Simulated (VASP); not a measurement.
# SnBi3 (Fm-3m) in VASP: further runs

SnBi3 is run at these levels: r2SCAN; tasks: single point.

Everything below comes from runs of VASP 6.6.1. Logs are shortened: lines on timing, memory, paths and dates and some standing lists are left out, and cuts for length are marked.

**1. The cell of the first run**

Symmetry: Fm-3m, No. 225, cubic system. Conventional cell: a = 7.905 Å, b = 7.905 Å, c = 7.905 Å, α = 90.00°, β = 90.00°, γ = 90.00°. Sn (site symmetry m-3m) has 14 Bi at 3.42 to 3.95 Å within 4.5 Å. Bi (site symmetry -43m) has 4 Sn at 3.42 Å and 10 Bi at 3.42 to 3.95 Å within 4.5 Å. Within 4.5 Å of Bi (site symmetry m-3m) lie 8 Bi at 3.42 Å and 6 Sn at 3.95 Å.

**2. Single point, r2SCAN**

Contents of POSCAR:

```
SnBi3
1.0
    0.0000000000      3.9524930000      3.9524930000
    3.9524930000      0.0000000000      3.9524930000
    3.9524930000      3.9524930000      0.0000000000
Sn Bi
1 3
Direct
    0.0000000000      0.0000000000      0.0000000000
    0.2500000000      0.2500000000      0.2500000000
    0.7500000000      0.7500000000      0.7500000000
    0.5000000000      0.5000000000      0.5000000000
```

Contents of INCAR.step1:

```
  PREC = Accurate
  ENCUT = 520
  ISMEAR = 0
  SIGMA = 0.1
  LREAL = False
  LASPH = True
  NELM = 100
  NBANDS = 38
  GGA = PE
  ALGO = Normal
  EDIFF = 1E-4
  LWAVE = True
  LCHARG = False
```

Contents of INCAR.step2:

```
  PREC = Accurate
  ENCUT = 520
  EDIFF = 1E-6
  ISMEAR = 0
  SIGMA = 0.1
  LREAL = False
  LASPH = True
  NELM = 100
  ALGO = Normal
  ISIF = 2
  LWAVE = False
  LCHARG = False
  METAGGA = R2SCAN
  LMIXTAU = True
  NBANDS = 38
  ISTART = 1
```

Contents of KPOINTS:

```
regular mesh
0
Gamma
  4 4 4
```

Potentials or basis: VASP PAW PBE potentials, release 64 (Sn_d, Bi_d).

The run is started by

```
> cat potpaw_PBE.64/Sn_d/POTCAR potpaw_PBE.64/Bi_d/POTCAR > POTCAR
> cp INCAR.step1 INCAR
> mpirun -np 1 vasp_std > vasp.out
> cp INCAR.step2 INCAR
> mpirun -np 1 vasp_std > vasp.out
```

OUTCAR:

```text
PREC = Accurate
   ENCUT = 520
   EDIFF = 1E-6
   ISMEAR = 0
   LREAL = False
   LASPH = True
   NELM = 100
   ISIF = 2
   METAGGA = R2SCAN
   ISTART = 1

 ion  position               nearest neighbor table
   1  0.000  0.000  0.000-   3 3.42   3 3.42   3 3.42   2 3.42   2 3.42   2 3.42   3 3.42   2 3.42

   2  0.250  0.250  0.250-   1 3.42   1 3.42   1 3.42   4 3.42   4 3.42   4 3.42   4 3.42   1 3.42

   3  0.750  0.750  0.750-   4 3.42   4 3.42   4 3.42   1 3.42   1 3.42   1 3.42   4 3.42   1 3.42

   4  0.500  0.500  0.500-   2 3.42   2 3.42   2 3.42   3 3.42   3 3.42   3 3.42   3 3.42   2 3.42

  LATTYP: Found a face centered cubic cell.
 ALAT       =     7.9049860000

  Lattice vectors:

 A1 = (   0.0000000000,   3.9524930000,   3.9524930000)
 A2 = (   3.9524930000,   0.0000000000,   3.9524930000)
 A3 = (   3.9524930000,   3.9524930000,   0.0000000000)

Analysis of symmetry for initial positions (statically):
=====================================================================
 Subroutine PRICEL returns:
 Original cell was already a primitive cell.

 Routine SETGRP: Setting up the symmetry group for a
 face centered cubic supercell.

 Subroutine GETGRP returns: Found 48 space group operations
 (whereof 48 operations were pure point group operations)
 out of a pool of 48 trial point group operations.

The static configuration has the point symmetry O_h .

Analysis of symmetry for dynamics (positions and initial velocities):
=====================================================================
 Subroutine PRICEL returns:
 Original cell was already a primitive cell.

 Routine SETGRP: Setting up the symmetry group for a
 face centered cubic supercell.

 Subroutine GETGRP returns: Found 48 space group operations
 (whereof 48 operations were pure point group operations)
 out of a pool of 48 trial point group operations.

The dynamic configuration has the point symmetry O_h .

 Subroutine INISYM returns: Found 48 space group operations
 (whereof 48 operations are pure point group operations),
 and found     1 'primitive' translations

----------------------------------------------------------------------------------------

                                     Primitive cell

  volume of cell :     123.4933

  direct lattice vectors                    reciprocal lattice vectors
     0.000000000  3.952493000  3.952493000    -0.126502438  0.126502438  0.126502438
     3.952493000  0.000000000  3.952493000     0.126502438 -0.126502438  0.126502438
     3.952493000  3.952493000  0.000000000     0.126502438  0.126502438 -0.126502438

  length of vectors
     5.589669206  5.589669206  5.589669206     0.219108650  0.219108650  0.219108650

  position of ions in fractional coordinates (direct lattice)
     0.000000000  0.000000000  0.000000000
     0.250000000  0.250000000  0.250000000
     0.750000000  0.750000000  0.750000000
     0.500000000  0.500000000  0.500000000

  ion indices of the primitive-cell ions
   primitive index   ion index
                 1           1
                 2           2
                 3           3
                 4           4

----------------------------------------------------------------------------------------

 KPOINTS: regular mesh

Automatic generation of k-mesh.
 Grid dimensions read from file:
 generate k-points for:    4    4    4

 Generating k-lattice:

  Cartesian coordinates                     Fractional coordinates (reciprocal lattice)
    -0.031625609  0.031625609  0.031625609     0.250000000  0.000000000  0.000000000
     0.031625609 -0.031625609  0.031625609     0.000000000  0.250000000  0.000000000
     0.031625609  0.031625609 -0.031625609     0.000000000  0.000000000  0.250000000

  Length of vectors
     0.054777162  0.054777162  0.054777162

  Shift w.r.t. Gamma in fractional coordinates (k-lattice)
     0.000000000  0.000000000  0.000000000

 Subroutine IBZKPT returns following result:
 ===========================================

 Found      8 irreducible k-points:

 Following reciprocal coordinates:
            Coordinates               Weight
  0.000000  0.000000  0.000000      1.000000
  0.250000  0.000000  0.000000      8.000000
  0.500000  0.000000  0.000000      4.000000
  0.250000  0.250000  0.000000      6.000000
  0.500000  0.250000  0.000000     24.000000
 -0.250000  0.250000  0.000000     12.000000
  0.500000  0.500000  0.000000      3.000000
 -0.250000  0.500000  0.250000      6.000000
   k-points           NKPTS =      8   k-points in BZ     NKDIM =      8   number of bands    NBANDS=     38
   number of dos      NEDOS =    301   number of ions     NIONS =      4
   total plane-waves  NPLWV =  74088
   dimension x,y,z NGX =    42 NGY =   42 NGZ =   42
   dimension x,y,z NGXF=    84 NGYF=   84 NGZF=   84
   ions per type =               1   3
   NGX,Y,Z   is equivalent  to a cutoff of  12.49, 12.49, 12.49 a.u.
   NGXF,Y,Z  is equivalent  to a cutoff of  24.98, 24.98, 24.98 a.u.
 SYSTEM =  unknown system
   PREC   = accura    normal or accurate (medium, high low for compatibility)
   ISTART =      1    job   : 0-new  1-cont  2-samecut
   ICHARG =      0    charge: 1-file 2-atom 10-const
   ISPIN  =      1    spin polarized calculation?
   LNONCOLLINEAR =      F non collinear calculations
   LSORBIT =      F    spin-orbit coupling
   LASPH  =      T    aspherical Exc in radial PAW
   ENCUT  =  520.0 eV  38.22 Ry    6.18 a.u.  10.39 10.39 10.39*2*pi/ulx,y,z
   NELM   =    100;   NELMIN=  2; NELMDL=  0     # of ELM steps
   EDIFF  = 0.1E-05   stopping-criterion for ELM
   LREAL  =      F    real-space projection
   EDIFFG = 0.1E-04   stopping-criterion for IOM
   NSW    =      0    number of steps for IOM
   IBRION =     -1    ionic relax: 0-MD 1-quasi-New 2-CG
   NFREE  =      0    steps in history (QN), initial steepest desc. (CG)
   ISIF   =      2    stress and relaxation
   ISYM   =      2    0-nonsym 1-usesym 2-fastsym
   POTIM  = 0.5000    time-step for ionic-motion
   TEBEG  =    0.0;   TEEND  =   0.0 temperature during run
   PSTRESS=    0.0 pullay stress
   NELECT =      59.0000    total number of electrons
   NUPDOWN=      -1.0000    fix difference up-down
   EMIN   =  10.00;   EMAX   =-10.00  energy-range for DOS
   EFERMI =   0.00;   METHOD = LEGACY
   ISMEAR =     0;   SIGMA  =   0.10  broadening in eV -4-tet -1-fermi 0-gaus
   EFERMI_NEDOS =   21; number of points for ismear=-14 and -15
   IALGO  =     38    algorithm
   IMIX   =      4    mixing-type and parameters
     AMIX     =   0.40;   BMIX     =  1.00
     AMIX_MAG =   1.60;   BMIX_MAG =  1.00
  volume/ion in A,a.u.               =      30.87       208.34
  Fermi-wavevector in a.u.,A,eV,Ry     =   1.279807  2.418484 22.285054  1.637905
  Thomas-Fermi vector in A             =   2.412271
   LORBIT       =      0    0 simple, 1 ext, 2 COOP (PROOUT), +10 PAW based schemes
   METAGGA = R2SCAN    functional components
   LHFCALC =     F    Hartree Fock is set to
   AEXX    =    0.0000 exact exchange contribution
   IVDW    =     0    specifies the selected vdW correction
   LEPSILON=     F    determine dielectric tensor
   LRPA    =     F    only Hartree local field effects (RPA)
 non-spin polarized calculation
 Gauss-broadening in eV      SIGMA  =   0.10
  energy-cutoff  :      520.00
  volume of cell :      123.49
 maximum number of plane-waves:      3383
 NGX is ok and might be reduce to    42
   NGX = 21   NGY = 21   NGZ = 21

 number of electron      59.0000007 magnetization

 Free energy of the ion-electron system (eV)
  ---------------------------------------------------
  ext. energy  EPLUGINS =         0.00000000
  ---------------------------------------------------
  free energy    TOTEN  =      -198.97207878 eV

  energy without entropy =     -198.91893884  energy(sigma->0) =     -198.94550881

 E-fermi :   7.3520     XC(G=0): -10.9749

 val. band max:        7.3454393165   @ k =  -0.2500   0.2500   0.0000
 cond. band min:       7.3684493902   @ k =   0.5000   0.2500   0.0000
 fundamental gap:      0.0230100737
 Fermi energy:         7.3520343956

 k-point     1 :       0.0000    0.0000    0.0000
  band No.  band energies     occupation
      1     -16.1190      2.00000
      2     -16.1190      2.00000
      3     -16.1190      2.00000
      4     -16.1068      2.00000
      5     -16.1068      2.00000
      6     -16.0241      2.00000
[... 30 lines left out ...]
     37      13.4746      0.00000
     38      13.4746      0.00000

 k-point     2 :       0.2500    0.0000    0.0000
  band No.  band energies     occupation
      1     -16.1281      2.00000
      2     -16.1281      2.00000
      3     -16.1192      2.00000
      4     -16.0932      2.00000
      5     -16.0932      2.00000
      6     -16.0183      2.00000
[... 30 lines left out ...]
     37      13.1526      0.00000
     38      13.1526      0.00000

 k-point     3 :       0.5000    0.0000    0.0000
  band No.  band energies     occupation
      1     -16.1366      2.00000
      2     -16.1366      2.00000
      3     -16.1106      2.00000
      4     -16.0760      2.00000
      5     -16.0760      2.00000
      6     -16.0127      2.00000
[... 30 lines left out ...]
     37      16.3774      0.00000
     38      16.3775      0.00000

 k-point     4 :       0.2500    0.2500    0.0000
  band No.  band energies     occupation
      1     -16.1345      2.00000
      2     -16.1345      2.00000
      3     -16.1052      2.00000
      4     -16.0923      2.00000
      5     -16.0903      2.00000
      6     -16.0239      2.00000
[... 30 lines left out ...]
     37      12.1656      0.00000
     38      14.8183      0.00000

 k-point     5 :       0.5000    0.2500    0.0000
  band No.  band energies     occupation
      1     -16.1404      2.00000
      2     -16.1335      2.00000
      3     -16.1111      2.00000
      4     -16.0812      2.00000
      5     -16.0727      2.00000
      6     -16.0184      2.00000
[... 30 lines left out ...]
     37      14.1942      0.00000
     38      15.3340      0.00000

 k-point     6 :      -0.2500    0.2500    0.0000
  band No.  band energies     occupation
      1     -16.1339      2.00000
      2     -16.1317      2.00000
      3     -16.1200      2.00000
      4     -16.0810      2.00000
      5     -16.0798      2.00000
      6     -16.0171      2.00000
[... 30 lines left out ...]
     37      14.4710      0.00000
     38      15.5770      0.00000

 k-point     7 :       0.5000    0.5000    0.0000
  band No.  band energies     occupation
      1     -16.1444      2.00000
      2     -16.1444      2.00000
      3     -16.0926      2.00000
      4     -16.0873      2.00000
      5     -16.0615      2.00000
      6     -16.0337      2.00000
[... 30 lines left out ...]
     37      13.6551      0.00000
     38      13.7795      0.00000

 k-point     8 :      -0.2500    0.5000    0.2500
  band No.  band energies     occupation
      1     -16.1409      2.00000
      2     -16.1227      2.00000
      3     -16.1227      2.00000
      4     -16.0798      2.00000
      5     -16.0689      2.00000
      6     -16.0194      2.00000
[... 30 lines left out ...]
     37      15.8425      0.00000
     38      15.8477      0.00000

------------------------ aborting loop because EDIFF is reached ----------------------------------------

  FORCE on cell =-STRESS in cart. coord.  units (eV):
  Direction    XX          YY          ZZ          XY          YZ          ZX
  --------------------------------------------------------------------------------------
  -------------------------------------------------------------------------------------
  Total       -0.5147505     -0.5147505     -0.5147505     -0.0000000     -0.0000000      0.0000000
  in kB       -6.6782713     -6.6782713     -6.6782713     -0.0000000     -0.0000000      0.0000000
  external PRESSURE =      -6.6782713 kB  Pullay stress =       0.0000000 kB

 VOLUME and BASIS-vectors are now :
 -----------------------------------------------------------------------------
  energy-cutoff  :      520.00
  volume of cell :      123.49
      direct lattice vectors                 reciprocal lattice vectors
     0.000000000  3.952493000  3.952493000    -0.126502438  0.126502438  0.126502438
     3.952493000  0.000000000  3.952493000     0.126502438 -0.126502438  0.126502438
     3.952493000  3.952493000  0.000000000     0.126502438  0.126502438 -0.126502438

 POSITION                                       TOTAL-FORCE (eV/Angst)
 -----------------------------------------------------------------------------------
      0.00000      0.00000      0.00000         0.000000      0.000000     -0.000000
      1.97625      1.97625      1.97625        -0.000000      0.000000      0.000000
      5.92874      5.92874      5.92874         0.000000     -0.000000     -0.000000
      3.95249      3.95249      3.95249         0.000000      0.000000     -0.000000
 -----------------------------------------------------------------------------------
    total drift:                               -0.000000     -0.000000      0.000000

  FREE ENERGIE OF THE ION-ELECTRON SYSTEM (eV)
  ---------------------------------------------------
  free  energy   TOTEN  =      -198.9720787798 eV

  energy  without entropy=     -198.9189388419  energy(sigma->0) =     -198.94550881
```

It took 1.8 min on 1 thread of Intel Xeon Platinum 8488C (Sapphire Rapids), shared host; peak memory 0.29 GiB.

Results:

| Property | Result |
| --- | --- |
| Free energy | -198.9721 eV |
| Pressure | -0.7 GPa |
| Band gap on the k mesh | zero (an odd number of electrons rules out a gap without spin polarisation) |

Levels at points of the mesh, in eV from the Fermi level:
| k point | band 26 | band 27 | band 28 | band 29 | band 30 | band 31 | band 32 | band 33 | band 34 | band 35 |
| --- | --- | --- | --- | --- | --- | --- | --- | --- | --- | --- |
| (0.00, 0.00, 0.00) | -2.12 | -2.12 | -1.93 | -1.93 | -1.93 | -1.15 | -1.15 | -1.15 | 4.30 | 4.30 |
| (0.50, 0.00, 0.00) | -3.04 | -2.56 | -2.56 | -0.90 | -0.76 | 2.22 | 2.22 | 2.77 | 2.77 | 3.55 |
| (0.50, 0.50, 0.00) | -4.81 | -0.15 | 0.29 | 1.13 | 1.13 | 1.65 | 1.65 | 1.95 | 2.64 | 4.44 |

Caveat: the PAW data sets were made with another functional, which shifts forces and pressure a little; spin-orbit coupling is left out, which moves the levels of the heavy elements.

**3. Single point, r2SCAN**

This run uses another cell than the first one, of 30.26 Å³/atom.

Contents of POSCAR:

```
SnBi3
1.0
    0.0000000000      3.9263021902      3.9263021902
    3.9263021902      0.0000000000      3.9263021902
    3.9263021902      3.9263021902      0.0000000000
Sn Bi
1 3
Direct
    0.0000000000      0.0000000000      0.0000000000
    0.2500000000      0.2500000000      0.2500000000
    0.7500000000      0.7500000000      0.7500000000
    0.5000000000      0.5000000000      0.5000000000
```

Contents of INCAR.step1:

```
SYSTEM = SnBi3
  PREC = Accurate
  ENCUT = 520
  ISMEAR = 0
  SIGMA = 0.1
  LREAL = .FALSE.
  LASPH = .TRUE.
  NELM = 80
  NBANDS = 38
  GGA = PE
  ALGO = Normal
  EDIFF = 1E-4
  LWAVE = .TRUE.
  LCHARG = .FALSE.
```

Contents of INCAR.step2:

```
SYSTEM = SnBi3
  PREC = Accurate
  ENCUT = 520
  EDIFF = 1E-7
  ISMEAR = 0
  SIGMA = 0.1
  LREAL = .FALSE.
  LASPH = .TRUE.
  NELM = 80
  ALGO = Normal
  ISIF = 2
  LWAVE = .FALSE.
  LCHARG = .FALSE.
  METAGGA = R2SCAN
  LMIXTAU = .TRUE.
  NBANDS = 38
  ISTART = 1
```

Contents of KPOINTS:

```
Automatic mesh
0
G
  10 10 10
  0 0 0
```

Potentials or basis: VASP PAW PBE potentials, release 64 (Sn_d, Bi_d).

The run is started by

```
> cat potpaw_PBE.64/Sn_d/POTCAR potpaw_PBE.64/Bi_d/POTCAR > POTCAR
> cp INCAR.step1 INCAR
> mpirun -np 1 vasp_std > vasp.out
> cp INCAR.step2 INCAR
> mpirun -np 1 vasp_std > vasp.out
```

Wall time 12 min (1 thread of Intel Xeon Platinum 8488C (Sapphire Rapids), shared host); peak memory 0.4 GiB.

The run converged. Its results:

| Quantity | Value |
| --- | --- |
| Free energy | -199.2865 eV |
| Pressure | 0.0 GPa |
| Band gap on the k mesh | zero (an odd number of electrons rules out a gap without spin polarisation) |

Levels at points of the mesh, in eV from the Fermi level:
| k point | band 27 | band 28 | band 29 | band 30 | band 31 | band 32 | band 33 | band 34 |
| --- | --- | --- | --- | --- | --- | --- | --- | --- |
| (0.00, 0.00, 0.00) | -2.34 | -2.14 | -2.14 | -2.14 | -1.33 | -1.33 | -1.33 | 4.14 |
| (0.50, 0.00, 0.00) | -2.78 | -2.78 | -1.03 | -0.89 | 2.10 | 2.10 | 2.66 | 2.66 |
| (0.50, 0.50, 0.00) | -0.26 | 0.20 | 1.00 | 1.00 | 1.53 | 1.53 | 1.84 | 2.55 |

Caveat: the PAW data sets were made with another functional, which shifts forces and pressure a little; spin-orbit coupling is left out, which moves the levels of the heavy elements.

The gap in the log of VASP goes by the Fermi energy; the results here count the filled bands.